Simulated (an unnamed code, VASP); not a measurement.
# Cross-check of Ca3V8O24 (V_Ca hop (3.6 A)) between VASP and the unnamed code, part 2 of 2

Aim: how closely do two programs agree when they are given the same cell, functional and k mesh? The cell is taken from a series of runs on this material, whose earlier steps may have relaxed, scaled, displaced or heated it; both programs get it as it stands.

VASP 6.6.1 and the unnamed code.

So far: Starting point; VASP: single point, HSE06.

In doubt: the hybrid run may have settled on a false gap or state, so the values of those runs are not to be relied on.

## Step 3: unnamed code: single point, HSE06

Level of this step: the unnamed code beside VASP: Kohn-Sham DFT, plane waves, HSE06 (unnamed code).

The unnamed code runs on its default PAW (the set named soft_2) files.

The same cell, functional and mesh now go to the unnamed code.

File input.yaml:

```yaml
crystal:
  lattice:
    - [-1.64344373, 3.61655484, 6.97519471]
    - [8.76195341, 0.0, 7.19285366]
    - [10.40539713, 3.61655484, 0.21765895]
  atoms:
    - { symbol: Ca, position: [0.34214872, -0.34152471, 0.34125901] }
    - { symbol: Ca, position: [0.00420855, -0.01232027, 0.49632393] }
    - { symbol: Ca, position: [0.49679392, 0.51234739, 0.00338974] }
    - { symbol: V, position: [0.20957556, 0.40919019, 0.28834621] }
    - { symbol: V, position: [0.23810529, 0.47709423, 0.76736323] }
    - { symbol: V, position: [0.7346553, 0.98234485, 0.26229412] }
    - { symbol: V, position: [0.70810483, 0.90939981, 0.78740422] }
    - { symbol: V, position: [0.28921695, 0.09329078, 0.20876845] }
    - { symbol: V, position: [0.26316643, 0.02111917, 0.73380563] }
    - { symbol: V, position: [0.7681295, 0.51788754, 0.23716406] }
    - { symbol: V, position: [0.78827346, 0.59552711, 0.70721958] }
    - { symbol: O, position: [0.44914184, 0.18736575, 0.04939005] }
    - { symbol: O, position: [0.416637, 0.1242075, 0.57779273] }
    - { symbol: O, position: [0.91898041, 0.62699423, 0.08137958] }
    - { symbol: O, position: [0.94382083, 0.71336371, 0.55751816] }
    - { symbol: O, position: [0.05033021, 0.31434798, 0.4481878] }
    - { symbol: O, position: [0.08222075, 0.3731959, 0.9182407] }
    - { symbol: O, position: [0.57858574, 0.88202559, 0.41579382] }
    - { symbol: O, position: [0.55842008, 0.78549414, 0.94287174] }
    - { symbol: O, position: [0.25359457, 0.55869658, 0.25394632] }
    - { symbol: O, position: [0.29134353, 0.61966275, 0.74375146] }
    - { symbol: O, position: [0.75898399, 0.15695004, 0.20592439] }
    - { symbol: O, position: [0.73089869, 0.06960532, 0.7457569] }
    - { symbol: O, position: [0.31508757, 0.37930753, 0.17745014] }
    - { symbol: O, position: [0.31174741, 0.46739675, 0.63610924] }
    - { symbol: O, position: [0.86768446, 0.90573386, 0.19849663] }
    - { symbol: O, position: [0.82368214, 0.87853011, 0.6793772] }
    - { symbol: O, position: [0.25508875, 0.93418246, 0.25252734] }
    - { symbol: O, position: [0.20649655, 0.8785722, 0.75836608] }
    - { symbol: O, position: [0.7444155, 0.34559507, 0.29061057] }
    - { symbol: O, position: [0.74682827, 0.45429124, 0.72967516] }
    - { symbol: O, position: [0.17813861, 0.12816659, 0.31446462] }
    - { symbol: O, position: [0.19944549, 0.02882697, 0.86662334] }
    - { symbol: O, position: [0.63711021, 0.58540936, 0.31070902] }
    - { symbol: O, position: [0.68006735, 0.61842966, 0.82299019] }
basis:
  ecutwfc: 420
  xc_grid: 2
hamiltonian:
  xc: hse06
kpoints:
  mp_grid: { grid: [1, 1, 1] }
scf:
  occupations: { method: fixed }
  max_iter: 60
output:
  forces: true
  eigenvalues: true
checkpoint:
  write: "../q0.top.hse06.run"
  compress: false
  write_wavefunctions: false
  write_every: 100000
```

Run with:

```bash
dft run input.yaml --threads 4 --pin off --max-ram 7536MiB --backend cpu --events-out ev --progress --plain --runs-dir out
```

Numbers of over 12 decimals in the logs are rounded to 6 here.

What it wrote:

```text
exact exchange: scf.exx.singularity resolves to wigner_seitz, which cuts the screened interaction at the faces of the exchange supercell's Wigner-Seitz cell, so that each pair interacts once, at the shortest of its separations (the periodic images that this leaves out come, for a point-like exchange hole, to about 0.069 eV on a filled level). The cut falls within the interaction's reach, and what an exchange supercel [...]
Engine: dft, aarch64-unknown-linux-gnu
Pseudopotentials: kind: paw
Pseudopotential: Ca, paw, valence charge 10, recommended cutoff 420 eV (normal), Ca.paw
Pseudopotential: V, paw, valence charge 13, recommended cutoff 420 eV (normal), V.paw
Pseudopotential: O, paw, valence charge 6, recommended cutoff 420 eV (normal), O.paw
Functional definition: HSE06
  parameter a = 0.25
  parameter omega = 0.11/bohr
  exchange = pbe_x - a*pbe_x_sr(omega) + a*exact_x_sr(omega)
  correlation = pbe_c
davidson cushion auto → on  (no smearing: the cushion is to keep the highest requested band from converging to the state above it; pin scf.eigensolver.cushion to override)
Crystal: 35 atoms, lattice volume = 527.564 Å³
Basis set: ecut = 420 eV, 10307 PW (Γ), exchange–correlation on 108×160×150 points (8 copies of the dense FFT grid, shifted against one another)
Bands: 174, of which v1, the nominal top of the filled ones, is band 139 counted from 1 (138 counted from 0)
Symmetry: 1 space group operations
Space group: P1 (ITA 1), of the structure as read, at distance tolerance 8.1e-5 Å
k-points: 1
Non-local potential: Ca, projectors of the file, l = 0: 3, l = 1: 2, l = 2: 2
Non-local potential: V, projectors of the file, l = 0: 3, l = 1: 2, l = 2: 3, l = 3: 1
Non-local potential: O, projectors of the file, l = 0: 2, l = 1: 2, l = 2: 1
PAW form: soft (Blöchl's): semilocal exchange-correlation on the pseudo side does not see the compensation charge
PAW frozen core: Ca, regenerated for the run's functional, and the local potential with it (the file was generated under x = pbe(κ = 0.804, μ = 0.219515), c = pbe(β = 0.066725))
PAW frozen core: V, regenerated for the run's functional, and the local potential with it (the file was generated under x = pbe(κ = 0.804, μ = 0.219515), c = pbe(β = 0.066725))
PAW frozen core: O, regenerated for the run's functional, and the local potential with it (the file was generated under x = pbe(κ = 0.804, μ = 0.219515), c = pbe(β = 0.066725))
PAW one-centre angular grid: Ca, 110 points (default); XC on 64 Gauss nodes
PAW one-centre angular grid: V, 590 points (default); XC on 64 Gauss nodes
PAW one-centre angular grid: O, 110 points (default); XC on 96 Gauss nodes
Initial density: superposition of atomic densities (neutral atoms: chi_scale 0, normalization atom), corrected by the library's trained network
Initial wavefunctions: pseudopotential atomic-orbital guess
Functional: x = pbe(κ = 0.804, μ = 0.219515), c = pbe(β = 0.066725), warm-up for x = pbe(κ = 0.804, μ = 0.219515) + 0.25 (exact − pbe) at short range (hse, ω = 0.207870 Å⁻¹), c = pbe(β = 0.066725); HSE06 as pw.x's `hse` composes it (authors' and Libxc's form: `xc: wpbeh`)
SCF iter   1: F=—  HF=-42393.572385 eV  |F-HF|=—  |Δ(HF+E_count)|=         —  Δρ=2.91e-2  dr2=5.27e0  ethr=1.77e-3  ⟨swp⟩=8.0  Hψ=861  notcnv=0
preconditioner: auto → none  [insulator: Δε(μ)=0.391 eV  Ē_g=10.927 eV  n_scr=124 (ndim 8)  ℏωp=23.3 eV  f_vac=0.226]
SCF iter   2: F=—  HF=-42398.992561 eV  |F-HF|=—  |Δ(HF+E_count)|=    5.42e0  Δρ=6.73e-2  dr2=3.19e1  ethr=1.77e-3  ⟨swp⟩=4.0  Hψ=488  notcnv=0  recentre
SCF iter   3: F=—  HF=-42393.394486 eV  |F-HF|=—  |Δ(HF+E_count)|=    5.60e0  Δρ=2.48e-2  dr2=5.00e0  ethr=1.77e-3  ⟨swp⟩=3.0  Hψ=467  notcnv=0
SCF iter   4: F=—  HF=-42393.167830 eV  |F-HF|=—  |Δ(HF+E_count)|=   2.27e-1  Δρ=1.48e-2  dr2=1.53e0  ethr=1.77e-3  ⟨swp⟩=2.0  Hψ=383  notcnv=0
[...]
greatest PAW one-centre occupation: 1.000 electrons in one spin orbital (limit 2), on the V atom at site 7 (counted from 0), in its partial waves of l = 0
hybrid outer 1: dexx = +2.225e-1 eV, tail = 4.06e-4 eV
Exchange kernel: α = 0.2500, screened, ω = 0.2079 Å⁻¹, Wigner–Seitz truncation, v(0) = 775.0422 eV·Å³, q-mesh 1×1×1, nearest image of the exchange supercell L = 7.23 Å, pair-density grid 36×50×50, without the augmentation charges, whose exchange is taken in its separable form (sized by the pseudopotential files, 45×72×45 at the most)
Frozen-core exchange: fock
SCF iter   1: F=—  HF=-42376.280046 eV  |F-HF|=—  |Δ(HF+E_count)|=         —  Δρ=8.46e-5  dr2=3.31e-5  ethr=7.30e-7  ⟨swp⟩=4.0  Hψ=419  notcnv=0
preconditioner: auto → none  [insulator: Δε(μ)=0.434 eV  Ē_g=13.182 eV  n_scr=124 (ndim 8)  ℏωp=23.3 eV  f_vac=0.229]
SCF iter   2: F=—  HF=-42376.280067 eV  |F-HF|=—  |Δ(HF+E_count)|=   2.06e-5  Δρ=1.34e-4  dr2=1.64e-4  ethr=1.08e-8  ⟨swp⟩=5.0  Hψ=520  notcnv=0
SCF iter   3: F=—  HF=-42376.280052 eV  |F-HF|=—  |Δ(HF+E_count)|=   1.53e-5  Δρ=6.23e-5  dr2=3.20e-5  ethr=1.08e-8  ⟨swp⟩=5.0  Hψ=455  notcnv=0
SCF iter   4: F=—  HF=-42376.280054 eV  |F-HF|=—  |Δ(HF+E_count)|=   2.48e-6  Δρ=4.99e-5  dr2=1.83e-5  ethr=8.80e-9  ⟨swp⟩=5.0  Hψ=398  notcnv=0
SCF iter   5: F=—  HF=-42376.280054 eV  |F-HF|=—  |Δ(HF+E_count)|=   1.82e-7  Δρ=1.99e-5  dr2=1.73e-6  ethr=5.50e-9  ⟨swp⟩=4.0  Hψ=393  notcnv=0
SCF iter   6: F=—  HF=-42376.280054 eV  |F-HF|=—  |Δ(HF+E_count)|=   2.28e-7  Δρ=1.03e-5  dr2=6.56e-7  ethr=5.73e-10  ⟨swp⟩=5.0  Hψ=416  notcnv=0
SCF iter   7: F=—  HF=-42376.280054 eV  |F-HF|=—  |Δ(HF+E_count)|=  4.22e-10  Δρ=7.19e-6  dr2=3.81e-7  ethr=1.94e-10  ⟨swp⟩=7.0  Hψ=438  notcnv=0
SCF iter   8: F=—  HF=-42376.280054 eV  |F-HF|=—  |Δ(HF+E_count)|=   4.27e-9  Δρ=2.51e-6  dr2=4.30e-8  ethr=1.14e-10  ⟨swp⟩=6.0  Hψ=423  notcnv=0
SCF iter   9: F=—  HF=-42376.280054 eV  |F-HF|=—  |Δ(HF+E_count)|=   2.30e-9  Δρ=1.54e-6  dr2=9.72e-9  ethr=1.20e-11  ⟨swp⟩=7.0  Hψ=449  notcnv=0
SCF iter  10: F=-42376.280054 eV  HF=-42376.280054 eV  |F-HF|=1.78e-9  |Δ(HF+E_count)|=   1.53e-9  Δρ=1.04e-6  dr2=3.34e-9  ethr=6.97e-12 (applied; sched 2.51e-12)  ⟨swp⟩=8.0  Hψ=472  notcnv=0
SCF 3 converged in 10 iterations: F = -42376.280054 eV  dr2 = 3.34e-9
  Residual-converged pass: ⟨swp⟩=2.0  Hψ=348  notcnv=0  max |occ|·‖R‖ = 1.2e-6 eV (tolerance 1.8e-6 eV)  dr2=3.35e-9  dr2_onsite=2.90e-10  max |Δocc| = 0.0e0
hybrid outer 2: dexx = +1.130e-5 eV, tail = 1.03e-7 eV, Δε = 2.55e-3 eV (about 4.63e-5 eV left of the loop's levels), ΔF = 3.28e-2 eV/Å (tail 2.62e-3)
Exchange kernel: α = 0.2500, screened, ω = 0.2079 Å⁻¹, Wigner–Seitz truncation, v(0) = 775.0422 eV·Å³, q-mesh 1×1×1, nearest image of the exchange supercell L = 7.23 Å, pair-density grid 36×50×50, without the augmentation charges, whose exchange is taken in its separable form (sized by the pseudopotential files, 45×72×45 at the most)
Frozen-core exchange: fock
SCF iter   1: F=—  HF=-42376.280054 eV  |F-HF|=—  |Δ(HF+E_count)|=         —  Δρ=3.46e-6  dr2=7.67e-8  ethr=1.85e-10  ⟨swp⟩=8.0  Hψ=484  notcnv=0
preconditioner: auto → none  [insulator: Δε(μ)=0.434 eV  Ē_g=13.181 eV  n_scr=124 (ndim 8)  ℏωp=23.3 eV  f_vac=0.229]
SCF iter   2: F=—  HF=-42376.280054 eV  |F-HF|=—  |Δ(HF+E_count)|=   3.35e-8  Δρ=7.84e-6  dr2=5.81e-7  ethr=2.47e-11  ⟨swp⟩=7.0  Hψ=551  notcnv=0  recentre
SCF iter   3: F=—  HF=-42376.280054 eV  |F-HF|=—  |Δ(HF+E_count)|=   3.89e-8  Δρ=1.97e-6  dr2=1.63e-8  ethr=2.47e-11  ⟨swp⟩=6.0  Hψ=464  notcnv=0
SCF iter   4: F=—  HF=-42376.280054 eV  |F-HF|=—  |Δ(HF+E_count)|=  1.09e-10  Δρ=1.13e-6  dr2=5.33e-9  ethr=6.54e-12 (applied; sched 4.72e-12)  ⟨swp⟩=8.0  Hψ=443  notcnv=0
SCF iter   5: F=-42376.280054 eV  HF=-42376.280054 eV  |F-HF|=4.07e-10  |Δ(HF+E_count)|=  5.17e-10  Δρ=5.04e-7  dr2=6.03e-10  ethr=6.45e-12 (applied; sched 1.63e-12)  ⟨swp⟩=7.0  Hψ=437  notcnv=0
SCF 4 converged in 5 iterations: F = -42376.280054 eV  dr2 = 6.03e-10
  Residual-converged pass: ⟨swp⟩=2.0  Hψ=344  notcnv=0  max |occ|·‖R‖ = 6.2e-7 eV (tolerance 1.0e-6 eV)  dr2=6.01e-10  dr2_onsite=9.54e-11  max |Δocc| = 0.0e0
hybrid outer 3: dexx = +6.411e-9 eV, tail = 1.43e-9 eV, Δε = 1.48e-4 eV (about 2.07e-5 eV left of the loop's levels), ΔF = 4.29e-4 eV/Å (tail 1.81e-4)
WARN: the filled states extend beyond the cell (their overlap across the Brillouin zone is 0.110, against 0 in a metal and nearly 1 for localised states). With one k-point a hybrid's gap, moments and forces can then be wrong. Use a denser k-mesh, or a larger cell for a defect
hybrid SCF converged: 3 outer / 34 inner (+19 warm-up), last move |dexx| = 6.41e-9 eV, tail = 1.43e-9 eV
Stability not checked: this state was not tested for a lower state beside it, because the functional holds exact exchange (a hybrid, or Hartree-Fock), whose exchange loop this test does not read (fock_operator; see scf.lower_state_search)
Free energy (F): -42376.280054 eV
Frozen-core exchange: fock
Harris-Foulkes:  -42376.280054 eV  (|F-HF|=4.07e-10)
Internal energy: -42376.280054 eV  (E = F + TS)
E sigma→0 (E₀):  -42376.280054 eV
Fermi energy:    1.823770 eV
--- Per-component energies (eV) ---
  E_band       = -4280.199850
  E_kinetic    = 7728.132041
  E_local      = -31491.189716  (includes V_loc(G=0)·N_el)
  E_nonlocal   = 879.294908
  E_hartree    = 12925.543173
  E_xc         = -2580.579783
  E_vxc        = -3247.417351  (∫ρ·V_xc dr)
  E_exx        = -912.856305  (= α·E_x^exact, valence–valence)
  E_paw        = -14944.713223  (= ΣΔE_a)
  E_vpaw       = -2174.453575  (= ΣTr[D̂ρ^β])
  E_aug_tail   = 0.059379  (compensation charges beyond the density's cutoff)
  E_ewald      = -13977.428638
  E_core_change = -2.541890  (= ΣΔE_core)
  E_smearing   = -0.000000  (= −TS)
  E_closure    = 0.000001  (closes the sum)
  Σ components = -42376.280054   (vs F -42376.280054, Δ=7.28e-12)
--- Forces (eV/Å), atoms counted from 1 ---
  atom   1  Ca    -0.00186109    -0.03002394     0.00277062
  atom   2  Ca    -0.03467729    -0.00643834     0.09798907
  atom   3  Ca     0.03735116     0.00409912    -0.09721157
  atom   4  V     -0.10365381     0.00836451     0.93262582
  atom   5  V     -0.58720981     0.01229554     0.70385998
  atom   6  V     -0.78569759     0.05983011     0.67920529
  atom   7  V      0.46397079    -0.04645116     0.73178829
  atom   8  V      0.09906403     0.00584316    -0.93735328
  atom   9  V      0.79350517     0.06102688    -0.67664235
  atom  10  V      0.57501441     0.01726847    -0.70387813
  atom  11  V     -0.46763756    -0.04566530    -0.73221344
  atom  12  O      0.09296985    -0.03740128    -0.03543463
  atom  13  O     -0.00458898     0.11800323    -0.01020058
  atom  14  O     -0.00615608    -0.10254881    -0.04143297
  atom  15  O      0.06362629     0.00703000    -0.09175975
  atom  16  O     -0.09036659    -0.04278821     0.03560840
  atom  17  O      0.00284507    -0.10235809     0.04102478
  atom  18  O      0.00298432     0.11834021     0.00792475
  atom  19  O     -0.06025245     0.00788382     0.09198514
  atom  20  O     -0.59228869    -0.04967491    -0.89816319
  atom  21  O     -0.47372933    -0.07604587    -0.68774676
  atom  22  O     -0.39869338     0.06962246    -0.60893752
  atom  23  O     -0.66265267     0.06349194    -0.85676092
  atom  24  O      0.79221630     0.01218898    -0.28567615
[...]
atom  28  O      0.59649830    -0.04960193     0.89948950
  atom  29  O      0.38974159     0.06988164     0.60701127
  atom  30  O      0.48060302    -0.07684556     0.69566694
  atom  31  O      0.66522278     0.06488817     0.85563665
  atom  32  O     -0.79101140     0.01326909     0.28815960
  atom  33  O     -1.06106913    -0.20427224     0.27535500
  atom  34  O     -0.98185917     0.18551417     0.33147167
  atom  35  O     -0.43725823    -0.00629208     0.29928897
  max |Σ_I F_I| component: 7.60e-6 eV/Å
--- Band table (eV) ---
  k-point 0: bands = [... 135 lower, 1.6819, 1.7065, 1.7958, 1.8238, 2.2578, 6.4806, 6.5126, 6.5326, ... 31 higher]
```

It took 75 s on 4 threads of Arm Neoverse V2, shared host.

The column dr2 measures how far the density is from self-consistency, as an energy; F and HF (Harris–Foulkes) agree once it is small.

## Step 4: Differences

Known differences besides the potentials themselves: exact exchange at q = 0 is treated differently, which shows on coarse meshes; VASP keeps PBE cores, the unnamed code makes them for the functional; fixed occupations in the unnamed code, narrow Gaussian smearing in VASP; the cutoff is 420 eV in the unnamed code and 520 eV in VASP (PREC = Accurate, projectors in real space); VASP takes a coarser grid for exact exchange (PRECFOCK = Fast). Total energies have different zeros and are not compared.

Compared:

| quantity | unnamed code | VASP | difference |
| --- | --- | --- | --- |
| gap on the k mesh (eV) | 0.434 | 0.520 | -0.086 |

Forces on 8 of the 35 atoms, those with the largest forces and the largest differences (eV/Å; atoms numbered as in POSCAR):

| atom | unnamed code x, y, z | VASP x, y, z |
| --- | --- | --- |
| V7 | 0.464, -0.046, 0.732 | 0.372, -0.024, 0.307 |
| O20 | -0.592, -0.050, -0.898 | -0.476, -0.057, -0.654 |
| O23 | -0.663, 0.063, -0.857 | -0.402, 0.040, -0.461 |
| O25 | 0.988, 0.189, -0.340 | 0.705, 0.161, -0.261 |
| O26 | 1.058, -0.205, -0.275 | 0.655, -0.138, -0.164 |
| O28 | 0.596, -0.050, 0.899 | 0.481, -0.058, 0.652 |
| O31 | 0.665, 0.065, 0.856 | 0.402, 0.043, 0.461 |
| O33 | -1.061, -0.204, 0.275 | -0.656, -0.138, 0.165 |

The forces differ by 156 meV/Å r.m.s., which is 51.8 % of the r.m.s. force of 0.301 eV/Å (both taken over all components). A gap on the mesh is an upper bound, since the band edges may lie between its points.

## Step 5: Outcome

```yaml
r_m_s_force_difference_single_point_hse06: 52 % of the r.m.s. force
difference_in_gap_on_the_k_mesh_single_point_hse06: -0.086 eV
```

What this shows: The r.m.s. force difference is 52 % of the r.m.s. force (single point, HSE06), beyond the 3 % picked in this series as the mark of a large difference. By the marks of this series, far apart in the single point, HSE06 pair: the r.m.s. force difference, 52 % of the r.m.s. force and the difference in gap on the k mesh, -0.086 eV. What causes the difference of the single point, HSE06 pair stays open here. How closely two codes agree says nothing of how well the functional describes the real material.

[Lines on the potential files, build, host, timing and source positions are cut from VASP's logs without a mark.]

[Logs are printed without paths, hosts, clocks, repeated set-up lines and the standing remarks that a program may print on its own settings, such as how far it seeks lower states.]

[Hosts, paths, dates, database ids (printed as entryN), source tags and the programs' standing remarks are cut or masked in the printed files.]

[VASP runs that did not converge can be left out without a line of their own.]
